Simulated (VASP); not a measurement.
# Dynamics of CoSn at finite temperature

Wanted: temperature and structure of CoSn along a short trajectory. The start is a computed cell from the Materials Project.

Method: PBE, spin-polarised from a ferromagnetic start; plane waves and PAW (Sn, Co), in VASP 6.6.1.

Most raw output is cut from this account.

**1. The structure**

Symmetry: P6/mmm, No. 191, hexagonal system. The conventional cell has a = 5.246 Å, b = 5.246 Å, c = 4.188 Å, α = 90.00°, β = 90.00°, γ = 120.00°. Nearest to Sn lie 6 Co at 2.62 Å. Nearest to Sn lie 6 Co at 2.58 Å. Co has 6 Sn at 2.58 to 2.62 Å and 4 Co at 2.62 Å nearest. Farther neighbours are not listed.

Structure file:

```cif
data_structure
_symmetry_space_group_name_H-M 'P 1'
_symmetry_Int_Tables_number 1
_cell_length_a 5.2460
_cell_length_b 5.2460
_cell_length_c 4.1876
_cell_angle_alpha 90.000
_cell_angle_beta 90.000
_cell_angle_gamma 120.000
_cell_volume 99.81
loop_
_atom_site_label
_atom_site_type_symbol
_atom_site_fract_x
_atom_site_fract_y
_atom_site_fract_z
_atom_site_occupancy
Sn1 Sn 0.00000 0.00000 0.00000 1
Sn2 Sn 0.33333 0.66667 0.50000 1
Sn3 Sn 0.66667 0.33333 0.50000 1
Co4 Co 0.50000 0.00000 0.00000 1
Co5 Co 0.50000 0.50000 0.00000 1
Co6 Co 0.00000 0.50000 0.00000 1
```

**2. Relax the host**

The later steps need the crystal at this functional's own lattice; a raised cutoff keeps the stress reliable while the cell changes.

File INCAR:

```
SYSTEM = CoSn
PREC = Accurate
ENCUT = 350
EDIFF = 1E-06
NELM = 120
ISMEAR = 1
SIGMA = 0.15
LREAL = .FALSE.
ALGO = Normal
GGA = PE
NBANDS = 32
ISPIN = 2
MAGMOM = 0 0 0 2 2 2
LASPH = .TRUE.
LMAXMIX = 4
LORBIT = 11
LWAVE = .FALSE.
LCHARG = .FALSE.
KPAR = 4
IBRION = 2
NSW = 40
ISIF = 3
EDIFFG = -0.02
POTIM = 0.4
```

File POSCAR:

```
CoSn
1.0
    5.2460399276      0.0000000000      0.0000000000
   -2.6230199638      4.5432038466      0.0000000000
    0.0000000000      0.0000000000      4.1875903000
Sn Co
3 3
Direct
    0.0000000000      0.0000000000      0.0000000000
    0.3333333333      0.6666666667      0.5000000000
    0.6666666667      0.3333333333      0.5000000000
    0.5000000000      0.0000000000      0.0000000000
    0.5000000000      0.5000000000      0.0000000000
    0.0000000000      0.5000000000      0.0000000000
```

File KPOINTS:

```
Automatic mesh
0
Gamma
5 5 6
0 0 0
```

PAW data sets: Sn and Co (PBE family, release 64).

Started as:

```
$ mpirun -np 4 vasp_std
```

Elapsed: 48 s, on 4 MPI ranks of Intel Xeon Platinum 8488C (Sapphire Rapids), shared host; peak memory 0.92 GiB.

The moments of the start collapse, so the state is non-magnetic; other starts or orders were not tried. The k-mesh is coarse for a metal. The data set Sn keeps the semicore shell frozen, which is cheaper and a little less accurate. The run keeps the 24 symmetry operations of its start, so it cannot find a distortion of lower symmetry.

Step by step:

| step | energy less that of the first step (eV) | largest force (eV/Å) | pressure (GPa) | volume (Å³) |
| --- | --- | --- | --- | --- |
| 1 | 0.0000 | 0.0000 | 3.48 | 99.81 |
| 2 | -0.0173 | 0.0000 | -1.91 | 104.04 |
| 3 | -0.0275 | 0.0000 | 0.08 | 102.40 |

| conventional cell, symmetrised | before | after | change |
| --- | --- | --- | --- |
| a (Å) | 5.246 | 5.291 | +0.9 % |
| b (Å) | 5.246 | 5.291 | +0.9 % |
| c (Å) | 4.188 | 4.223 | +0.8 % |
| volume (Å³/atom) | 16.63 | 17.07 | +2.6 % |

Final coordinates:

```cif
data_structure
_symmetry_space_group_name_H-M 'P 1'
_symmetry_Int_Tables_number 1
_cell_length_a 5.2912
_cell_length_b 5.2912
_cell_length_c 4.2232
_cell_angle_alpha 90.000
_cell_angle_beta 90.000
_cell_angle_gamma 120.000
_cell_volume 102.40
loop_
_atom_site_label
_atom_site_type_symbol
_atom_site_fract_x
_atom_site_fract_y
_atom_site_fract_z
_atom_site_occupancy
Sn1 Sn 0.00000 0.00000 0.00000 1
Sn2 Sn 0.33333 0.66667 0.50000 1
Sn3 Sn 0.66667 0.33333 0.50000 1
Co4 Co 0.50000 0.00000 0.00000 1
Co5 Co 0.50000 0.50000 0.00000 1
Co6 Co 0.00000 0.50000 0.00000 1
```

Numbers from this step:

- electronic cycles: 33
- electrons: 39
- free energy (TOTEN): -33.23 eV
- energy at zero smearing: -33.24 eV
- Fermi energy: 7.652 eV
- labelled metallic, from the levels on this mesh: yes

The spin moment in the PAW sphere vanishes on all atoms.

The run ended after 3 ionic steps, 0.027 eV below its first step, once forces and stress met EDIFFG = -0.02.

**3. Molecular dynamics**

System of this step: CoSn. Symmetry: P6/mmm, No. 191, hexagonal system. The conventional cell has a = 5.291 Å, b = 5.291 Å, c = 4.223 Å, α = 90.00°, β = 90.00°, γ = 120.00°. Nearest to Sn lie 6 Co at 2.65 Å. Sn has 6 Co at 2.61 Å nearest. Nearest to Co lie 6 Sn at 2.61 to 2.65 Å and 4 Co at 2.65 Å. Nearest to Co lie 6 Sn at 2.61 to 2.65 Å and 4 Co at 2.65 Å. Farther neighbours are not listed.

Few k-points, a looser threshold and, at fixed cell, a modest cutoff make many steps affordable, at some cost in the accuracy of forces and more in that of pressure. The electronic smearing is set to the highest ionic temperature of the stage, and to no less than 300 K.

File INCAR:

```
SYSTEM = CoSn
PREC = Normal
ENCUT = 230
EDIFF = 1E-04
NELM = 120
ISMEAR = -1
SIGMA = 0.1034
LREAL = Auto
ALGO = Fast
GGA = PE
NBANDS = 128
ISPIN = 2
MAGMOM = 0 0 0 0 0 0 0 0 0 0 0 0 2 2 2 2 2 2 2 2 2 2 2 2
LASPH = .TRUE.
LMAXMIX = 4
LWAVE = .FALSE.
LCHARG = .FALSE.
NCORE = 4
IBRION = 0
NSW = 150
POTIM = 2
TEBEG = 1200
TEEND = 1200
ISYM = 0
ISIF = 2
NELMIN = 4
MAXMIX = 40
NBLOCK = 1
RANDOM_SEED = 551873 0 0
NWRITE = 1
MDALGO = 4
NHC_NCHAINS = 3
NHC_PERIOD = 40
```

File POSCAR:

```
CoSn
1.0
   -7.9368269652      4.5823291849      4.2231746991
    7.9368269652     -4.5823291849      4.2231746991
    2.6456089884      4.5823291849     -4.2231746991
Sn Co
12 12
Direct
    0.0000000000      0.0000000000      0.0000000000
    0.5000000000      0.5000000000      0.0000000000
    0.5000000000      0.0000000000      0.5000000000
    0.0000000000      0.5000000000      0.5000000000
    0.5833333333      0.4166666666      0.5000000000
    0.0833333334      0.9166666666      0.5000000000
    0.0833333333      0.4166666666      0.0000000000
    0.5833333334      0.9166666666      0.0000000000
    0.4166666667      0.5833333334      0.5000000000
    0.9166666666      0.0833333334      0.5000000000
    0.9166666666      0.5833333333      0.0000000000
    0.4166666666      0.0833333333      0.0000000000
    0.0000000000      0.2500000000      0.2500000000
    0.5000000000      0.7500000000      0.2500000000
    0.5000000000      0.2500000000      0.7500000000
    0.0000000000      0.7500000000      0.7500000000
    0.2500000000      0.2500000000      0.5000000000
    0.7500000000      0.7500000000      0.5000000000
    0.7500000000      0.2500000000      0.0000000000
    0.2500000000      0.7500000000      0.0000000000
    0.2500000000      0.0000000000      0.2500000000
    0.7500000000      0.5000000000      0.2500000000
    0.7500000000      0.0000000000      0.7500000000
    0.2500000000      0.5000000000      0.7500000000
```

File KPOINTS:

```
Automatic mesh
0
Gamma
2 2 2
0 0 0
```

Started as:

```
$ mpirun -np 4 vasp_std
```

Wall time 64 min (4 MPI ranks); peak memory 0.99 GiB.

The magnetic state follows from one typed start and may not be the lowest.

Rows from the run:

| time (fs) | T (K) | potential (meV/atom) |
| --- | --- | --- |
| 2.0 | 1200 | 0.0 |
| 22.0 | 772 | 53.5 |
| 42.0 | 304 | 114.2 |
| 62.0 | 489 | 97.9 |
| 82.0 | 630 | 93.1 |
| 102.0 | 672 | 98.4 |
| 122.0 | 931 | 76.3 |
| 142.0 | 882 | 93.1 |
| 160.0 | 776 | 115.5 |
| 180.0 | 832 | 120.5 |
| 200.0 | 1021 | 112.1 |
| 220.0 | 1100 | 118.7 |
| 240.0 | 1024 | 142.0 |
| 260.0 | 1164 | 138.6 |
| 280.0 | 1042 | 166.6 |
| 300.0 | 1166 | 163.8 |

Mean square displacement at the end: Sn 0.048 Å², Co 0.047 Å².

Positions (Å) and forces (eV/Å) at 300.0 fs:

```xyz
24
Lattice="-7.937 4.582 4.223 7.937 -4.582 4.223 2.646 4.582 -4.223" Properties=species:S:1:pos:R:3:forces:R:3 pbc="T T T"
Sn    0.092    0.123   -0.059   -1.661   -1.059    0.362
Sn    2.635    4.500   -0.146    0.659    0.219    0.485
Sn    5.070    0.143    4.255    1.848   -1.085   -0.019
Sn   -2.663    4.393    4.135    1.361    2.437    0.179
Sn    0.175    3.041    1.962   -1.132   -0.887    1.818
Sn    7.973   -1.598    2.140   -1.169    0.527   -2.040
Sn    2.633   -1.415    2.165    0.851   -1.094    0.122
Sn    2.528   -1.371    6.372    0.034   -1.263    0.395
Sn    2.477    1.429    2.202    1.373    0.720   -0.365
Sn   -5.354    6.346    2.193    1.327   -1.504   -2.288
Sn    0.258    5.803    2.094   -1.202    1.824    0.546
Sn   -2.735    1.628    2.122    0.128   -0.488   -0.470
Co    2.530   -0.014    0.129    1.051    0.188   -0.436
Co    2.635    0.140    4.537   -0.856   -0.524   -1.812
Co    0.073    4.402   -0.136   -0.678    1.850    0.594
Co    7.910   -0.005    0.068    0.070   -0.280   -0.212
Co    1.349    2.193   -0.150   -0.272    0.842    2.265
Co    1.479    2.414    4.291   -1.069    0.440   -0.608
Co   -3.793    2.439    4.427   -1.959   -2.310   -0.516
Co    6.571    2.252   -0.041    0.258    0.004    0.234
Co   -1.296    2.409    0.015   -1.122   -0.852   -0.032
Co   -1.382    2.044    4.193    1.789    1.313   -0.121
Co   -3.953    6.918    0.026   -0.108    0.182   -0.319
Co    4.030    2.083   -0.209    0.482    0.808    2.227
```

Numbers from this step:

| Property | Result |
| --- | --- |
| electronic cycles | 775 |
| electrons | 156 |
| moment of the cell, from the last line of the log | 0 μB |
| mean temperature over the second half | 1005 K |
| mean potential energy over the second half | -5.376 eV/atom |

Second half of the stage. Pair distribution g(r) against r; read off at these points:

| r (Å) | Sn-Sn | Sn-Co | Co-Co |
| --- | --- | --- | --- |
| 0.04 | 0 | 0 | 0 |
| 0.21 | 0 | 0 | 0 |
| 0.47 | 0 | 0 | 0 |
| 0.64 | 0 | 0 | 0 |
| 0.90 | 0 | 0 | 0 |
| 1.07 | 0 | 0 | 0 |
| 1.24 | 0 | 0 | 0 |
| 1.50 | 0 | 0 | 0 |
| 1.67 | 0 | 0 | 0 |
| 1.84 | 0 | 0 | 0 |
| 2.10 | 0 | 0 | 0 |
| 2.27 | 0 | 0.202 | 0.296 |
| 2.53 | 0 | 7.23 | 3.69 |
| 2.70 | 0.4 | 4.09 | 4.16 |
| 2.87 | 0.809 | 1.28 | 1.40 |
| 3.04 | 1.20 | 0.248 | 0.195 |
| 3.13 | 0.937 | 0.057 | 0 |
| 3.30 | 0.995 | 0 | 0 |
| 3.47 | 1.47 | 0 | 0 |
| 3.73 | 3.48 | 0 | 0 |
| 3.81 | 3.68 | 0 | 0.01 |
| 3.90 | 1.98 | 0 | 0.174 |
| 4.16 | 0.941 | 0.161 | 0.732 |
| 4.24 | 1.19 | 0.571 | 0.834 |
| 4.33 | 0.682 | 1.38 | 1.30 |
| 4.50 | 0.021 | 2.98 | 1.21 |
| 4.76 | 0.068 | 1.85 | 1.79 |
| 4.93 | 0.343 | 1.34 | 2.36 |
| 5.10 | 1.89 | 0.895 | 2.32 |
| 5.36 | 1.43 | 0.148 | 1.26 |
| 5.53 | 0.909 | 0.296 | 0.564 |
| 5.79 | 0.104 | 1.17 | 0.137 |
| 5.96 | 0.239 | 1.36 | 0.399 |

From every step, with the plain mean of all displacements taken off; figures from the saved frames alone differ a little. Table of mean square displacement by time:

| time (fs) | Sn (Å²) | Co (Å²) |
| --- | --- | --- |
| 10 | 0.0028 | 0.0039 |
| 20 | 0.0102 | 0.0135 |
| 30 | 0.0197 | 0.0241 |
| 40 | 0.0285 | 0.0312 |
| 50 | 0.0349 | 0.0336 |
| 60 | 0.0383 | 0.0333 |
| 70 | 0.0394 | 0.0328 |
| 80 | 0.039 | 0.033 |
| 90 | 0.0378 | 0.0329 |
| 100 | 0.0361 | 0.0309 |
| 110 | 0.0343 | 0.0271 |
| 120 | 0.0331 | 0.0237 |
| 130 | 0.0328 | 0.0234 |
| 140 | 0.0335 | 0.0265 |
| 150 | 0.0346 | 0.0313 |
| 160 | 0.0355 | 0.0358 |
| 170 | 0.0362 | 0.0391 |
| 180 | 0.0365 | 0.0414 |
| 190 | 0.0362 | 0.0435 |
| 200 | 0.0355 | 0.0466 |
| 210 | 0.0348 | 0.0515 |
| 220 | 0.0352 | 0.0574 |
| 230 | 0.0374 | 0.0611 |
| 240 | 0.0415 | 0.0593 |
| 250 | 0.047 | 0.0525 |
| 260 | 0.0524 | 0.0454 |
| 270 | 0.056 | 0.0421 |
| 280 | 0.0564 | 0.0427 |
| 290 | 0.0531 | 0.0449 |

**4. What came out**

| Quantity | Value |
| --- | --- |
| stage 1 (nhc, 1200 to 1200 K) | mean temperature over the second half 1005 K |

What this shows: Over the second half of the last stage the temperature averages 1005 K, against a target of 1200 K at its end. The stage lasts 298 fs, and over its second half the mean square displacements average 0.042 Å² for Sn and 0.047 Å² for Co. In the last stage some displacements still grow at the end, so the places and amplitudes are not settled. The run is short and the cell small, so averages carry sampling noise and a crystal can overheat past its melting point. The mean temperature lies 16 % under its target: the short run had not settled, so its averages are not those of equilibrium. Pair distances beyond half the cell's width count periodic images.

[Lines on the potential files, build, host, timing and source positions are cut from VASP's logs without a mark.]

[Logs are printed without paths, hosts, clocks, repeated set-up lines and the standing remarks that a program may print on its own settings, such as how far it seeks lower states.]

[Hosts, paths, dates, database ids (printed as entryN), source tags and the programs' standing remarks are cut or masked in the printed files.]

[Runs that stopped without an error message from VASP are left out.]
